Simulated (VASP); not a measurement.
# SmZn (Pm-3m) in VASP: electric field gradients with r2SCAN

Aim: the electric field gradients of SmZn with r2SCAN.

Everything below comes from runs of VASP 6.6.1. Logs are shortened: lines on timing, memory, paths and dates and some standing lists are left out, and cuts for length are marked.

**1. The cell of the first run**

Symmetry: Pm-3m, No. 221, cubic system. The conventional cell has a = 3.624 Å, b = 3.624 Å, c = 3.624 Å, α = 90.00°, β = 90.00°, γ = 90.00°. Sm (site symmetry m-3m) has 8 Zn at 3.14 Å and 6 Sm at 3.62 Å within 4.1 Å. Within 4.1 Å of Zn (site symmetry m-3m) lie 8 Sm at 3.14 Å and 6 Zn at 3.62 Å.

**2. Electric field gradients, r2SCAN, collinear spin, ferromagnetic start**

Input file POSCAR:

```
SmZn
1.0
    3.6238068300      0.0000000000      0.0000000000
    0.0000000000      3.6238068300      0.0000000000
    0.0000000000      0.0000000000      3.6238068300
Sm Zn
1 1
Direct
    0.0000000000      0.0000000000      0.0000000000
    0.5000000000      0.5000000000      0.5000000000
```

Input file INCAR.step1:

```
ALGO = Normal
EDIFF = 1E-4
ENCUT = 520
GGA = PE
ISMEAR = -1
ISPIN = 2
LASPH = T
LCHARG = F
LMAXMIX = 6
LREAL = F
LWAVE = T
MAGMOM = 5 0
NBANDS = 25
NELM = 150
PREC = Accurate
SIGMA = 0.05
```

Input file INCAR.step2:

```
ALGO = Normal
EDIFF = 1E-8
ENCUT = 520
ISIF = 2
ISMEAR = -1
ISPIN = 2
ISTART = 1
LASPH = T
LCHARG = F
LEFG = T
LMAXMIX = 6
LMIXTAU = T
LORBIT = 11
LREAL = F
LWAVE = F
MAGMOM = 5 0
METAGGA = R2SCAN
NBANDS = 25
NELM = 150
PREC = Accurate
SIGMA = 0.05
```

Input file KPOINTS:

```
k-points
0
Gamma
  11 11 11
```

Potentials or basis: VASP PAW PBE potentials, release 64 (Sm, Zn).

Started as:

```console
> cat potpaw_PBE.64/Sm/POTCAR potpaw_PBE.64/Zn/POTCAR > POTCAR
> cp INCAR.step1 INCAR
> mpirun -np 1 vasp_std > vasp.out
> cp INCAR.step2 INCAR
> mpirun -np 1 vasp_std > vasp.out
```

OUTCAR:

```text
EDIFF = 1E-8
   ENCUT = 520
   ISIF = 2
   ISMEAR = -1
   ISPIN = 2
   ISTART = 1
   LASPH = T
   LORBIT = 11
   LREAL = F
   METAGGA = R2SCAN
   NELM = 150
   PREC = Accurate

 ion  position               nearest neighbor table
   1  0.000  0.000  0.000-   2 3.14   2 3.14   2 3.14   2 3.14   2 3.14   2 3.14   2 3.14   2 3.14

   2  0.500  0.500  0.500-   1 3.14   1 3.14   1 3.14   1 3.14   1 3.14   1 3.14   1 3.14   1 3.14

  LATTYP: Found a simple cubic cell.
 ALAT       =     3.6238068300

  Lattice vectors:

 A1 = (   3.6238068300,   0.0000000000,   0.0000000000)
 A2 = (   0.0000000000,   3.6238068300,   0.0000000000)
 A3 = (   0.0000000000,   0.0000000000,   3.6238068300)

Analysis of symmetry for initial positions (statically):
=====================================================================
 Subroutine PRICEL returns:
 Original cell was already a primitive cell.

 Routine SETGRP: Setting up the symmetry group for a
 simple cubic supercell.

 Subroutine GETGRP returns: Found 48 space group operations
 (whereof 48 operations were pure point group operations)
 out of a pool of 48 trial point group operations.

The static configuration has the point symmetry O_h .

Analysis of symmetry for dynamics (positions and initial velocities):
=====================================================================
 Subroutine PRICEL returns:
 Original cell was already a primitive cell.

 Routine SETGRP: Setting up the symmetry group for a
 simple cubic supercell.

 Subroutine GETGRP returns: Found 48 space group operations
 (whereof 48 operations were pure point group operations)
 out of a pool of 48 trial point group operations.

The dynamic configuration has the point symmetry O_h .

Analysis of structural, dynamic, and magnetic symmetry:
=====================================================================
 Subroutine PRICEL returns:
 Original cell was already a primitive cell.

 Routine SETGRP: Setting up the symmetry group for a
 simple cubic supercell.

 Subroutine GETGRP returns: Found 48 space group operations
 (whereof 48 operations were pure point group operations)
 out of a pool of 48 trial point group operations.

The overall configuration has the point symmetry O_h .

 Subroutine INISYM returns: Found 48 space group operations
 (whereof 48 operations are pure point group operations),
 and found     1 'primitive' translations

----------------------------------------------------------------------------------------

                                     Primitive cell

  volume of cell :      47.5877

  direct lattice vectors                    reciprocal lattice vectors
     3.623806830  0.000000000  0.000000000     0.275952899  0.000000000  0.000000000
     0.000000000  3.623806830  0.000000000     0.000000000  0.275952899  0.000000000
     0.000000000  0.000000000  3.623806830     0.000000000  0.000000000  0.275952899

  length of vectors
     3.623806830  3.623806830  3.623806830     0.275952899  0.275952899  0.275952899

  position of ions in fractional coordinates (direct lattice)
     0.000000000  0.000000000  0.000000000
     0.500000000  0.500000000  0.500000000

  ion indices of the primitive-cell ions
   primitive index   ion index
                 1           1
                 2           2

----------------------------------------------------------------------------------------

 KPOINTS: k-points

Automatic generation of k-mesh.
[... 63 lines left out ...]
   LASPH  =      T    aspherical Exc in radial PAW
   ENCUT  =  520.0 eV  38.22 Ry    6.18 a.u.   6.74  6.74  6.74*2*pi/ulx,y,z
   NELM   =    150;   NELMIN=  2; NELMDL=  0     # of ELM steps
   EDIFF  = 0.1E-07   stopping-criterion for ELM
   LREAL  =      F    real-space projection
   EDIFFG = 0.1E-06   stopping-criterion for IOM
   NSW    =      0    number of steps for IOM
   IBRION =     -1    ionic relax: 0-MD 1-quasi-New 2-CG
   NFREE  =      0    steps in history (QN), initial steepest desc. (CG)
   ISIF   =      2    stress and relaxation
   ISYM   =      2    0-nonsym 1-usesym 2-fastsym
   POTIM  = 0.5000    time-step for ionic-motion
   TEBEG  =    0.0;   TEEND  =   0.0 temperature during run
   PSTRESS=    0.0 pullay stress
   NELECT =      28.0000    total number of electrons
   NUPDOWN=      -1.0000    fix difference up-down
   EMIN   =  10.00;   EMAX   =-10.00  energy-range for DOS
   EFERMI =   0.00;   METHOD = LEGACY
   ISMEAR =    -1;   SIGMA  =   0.05  broadening in eV -4-tet -1-fermi 0-gaus
   EFERMI_NEDOS =   21; number of points for ismear=-14 and -15
   IALGO  =     38    algorithm
   IMIX   =      4    mixing-type and parameters
     AMIX     =   0.40;   BMIX     =  1.00
     AMIX_MAG =   1.60;   BMIX_MAG =  1.00
  volume/ion in A,a.u.               =      23.79       160.57
  Fermi-wavevector in a.u.,A,eV,Ry     =   1.371816  2.592356 25.604513  1.881879
  Thomas-Fermi vector in A             =   2.497479
   LORBIT       =     11    0 simple, 1 ext, 2 COOP (PROOUT), +10 PAW based schemes
   METAGGA = R2SCAN    functional components
   LHFCALC =     F    Hartree Fock is set to
   AEXX    =    0.0000 exact exchange contribution
   IVDW    =     0    specifies the selected vdW correction
   LEPSILON=     F    determine dielectric tensor
   LRPA    =     F    only Hartree local field effects (RPA)
 spin polarized calculation
  energy-cutoff  :      520.00
  volume of cell :       47.59
 maximum number of plane-waves:      1309
 NGX is ok and might be reduce to    28
   NGX = 13   NGY = 13   NGZ = 13

 number of electron      27.9999966 magnetization       5.9068788

 Free energy of the ion-electron system (eV)
  ---------------------------------------------------
  ext. energy  EPLUGINS =         0.00000000
  ---------------------------------------------------
  free energy    TOTEN  =       -46.13972281 eV

  energy without entropy =      -46.07196130  energy(sigma->0) =      -46.10584206

 E-fermi :   3.0775     XC(G=0): -11.2600

 val. band max:        3.0767972828   @ k =   0.3636   0.3636   0.1818
 cond. band min:       3.0778178369   @ k =   0.2727   0.1818   0.0909
 fundamental gap:      0.0010205542
 Fermi energy:         3.0775109668

 spin component 1

 k-point     1 :       0.0000    0.0000    0.0000
  band No.  band energies     occupation
      1     -38.5838      1.00000
      2     -17.3442      1.00000
      3     -17.3440      1.00000
      4     -17.3440      1.00000
      5      -4.4345      1.00000
      6      -4.4345      1.00000
[... 661 lines left out ...]
     24      11.0284      0.00000
     25      11.6239      0.00000

 [... further k-points ...]

 spin component 2

 k-point     1 :       0.0000    0.0000    0.0000
  band No.  band energies     occupation
      1     -35.5900      1.00000
      2     -15.1918      1.00000
      3     -15.1918      1.00000
      4     -15.1917      1.00000
      5      -4.3952      1.00000
      6      -4.3952      1.00000
[... 661 lines left out ...]
     24      12.0139      0.00000
     25      12.5459      0.00000

 [... further k-points ...]

------------------------ aborting loop because EDIFF is reached ----------------------------------------

  FORCE on cell =-STRESS in cart. coord.  units (eV):
  Direction    XX          YY          ZZ          XY          YZ          ZX
  --------------------------------------------------------------------------------------
  -------------------------------------------------------------------------------------
  Total        0.6733035      0.6733035      0.6733035      0.0000000      0.0000000     -0.0000000
  in kB       22.6686859     22.6686859     22.6686859      0.0000000      0.0000000     -0.0000000
  external PRESSURE =      22.6686859 kB  Pullay stress =       0.0000000 kB

 VOLUME and BASIS-vectors are now :
 -----------------------------------------------------------------------------
  energy-cutoff  :      520.00
  volume of cell :       47.59
      direct lattice vectors                 reciprocal lattice vectors
     3.623806830  0.000000000  0.000000000     0.275952899  0.000000000  0.000000000
     0.000000000  3.623806830  0.000000000     0.000000000  0.275952899  0.000000000
     0.000000000  0.000000000  3.623806830     0.000000000  0.000000000  0.275952899

 POSITION                                       TOTAL-FORCE (eV/Angst)
 -----------------------------------------------------------------------------------
      0.00000      0.00000      0.00000         0.000000      0.000000      0.000000
      1.81190      1.81190      1.81190         0.000000      0.000000      0.000000
 -----------------------------------------------------------------------------------
    total drift:                                0.000000      0.000000      0.000000

  FREE ENERGIE OF THE ION-ELECTRON SYSTEM (eV)
  ---------------------------------------------------
  free  energy   TOTEN  =       -46.1397228113 eV

  energy  without entropy=      -46.0719613010  energy(sigma->0) =      -46.10584206

 Electric field gradients (V/A^2)
---------------------------------------------------------------------
 ion       V_xx      V_yy      V_zz      V_xy      V_xz      V_yz
---------------------------------------------------------------------
   1      -0.000     0.000     0.000     0.000    -0.000    -0.000
   2       0.000    -0.000    -0.000     0.000     0.000    -0.000
---------------------------------------------------------------------

 Electric field gradients after diagonalization (V/A^2)
 (convention: |V_zz| > |V_xx| > |V_yy|)
----------------------------------------------------------------------
 ion       V_xx      V_yy      V_zz     asymmetry (V_yy - V_xx)/ V_zz
----------------------------------------------------------------------
   1       0.000    -0.000     0.000      -0.787
   2      -0.000     0.000    -0.000      -0.044
----------------------------------------------------------------------

           NMR quadrupolar parameters

 Cq : quadrupolar parameter    Cq=e*Q*V_zz/h
 eta: asymmetry parameters     (V_yy - V_xx)/ V_zz
 Q  : nuclear electric quadrupole moment in mb (millibarn)
----------------------------------------------------------------------
 ion       Cq(MHz)       eta       Q (mb)
----------------------------------------------------------------------
   1       0.000      -0.787       1.000
   2      -0.000      -0.044       1.000
----------------------------------------------------------------------

 total charge

# of ion       s       p       d       f       tot
--------------------------------------------------
    1        2.068   5.684   0.449   5.452  13.653
    2        0.712   0.395   9.695   0.000  10.803
--------------------------------------------------
tot          2.780   6.080  10.145   5.452  24.455

 magnetization (x)

# of ion       s       p       d       f       tot
--------------------------------------------------
    1       -0.024  -0.143   0.114   5.425   5.373
    2       -0.027   0.022   0.010   0.000   0.006
--------------------------------------------------
tot         -0.051  -0.120   0.124   5.425   5.378
```

It took 5.2 min on 1 thread of Intel Xeon 6975P-C (Granite Rapids), shared host; peak memory 0.28 GiB.

What came out:

- Free energy: -46.1397 eV
- Pressure: 2.3 GPa
- Net moment: 5.91 μB per cell
- Site moments: Sm +5.37; Zn +0.01 μB
- Largest electric field gradient by atom: under 0.05 V/Å² on every atom
- Valence electrons inside the program's atomic spheres: Sm 13.65; Zn 10.80

Caveat: the magnetic or orbital state may not be the lowest; the PAW data sets were made with another functional, which shifts forces and pressure a little; spin-orbit coupling is left out, which moves the levels of the heavy elements; semilocal functionals describe open f shells poorly, which spoils levels, moments and volumes. The state reached can hang on the start; a lower one may exist.
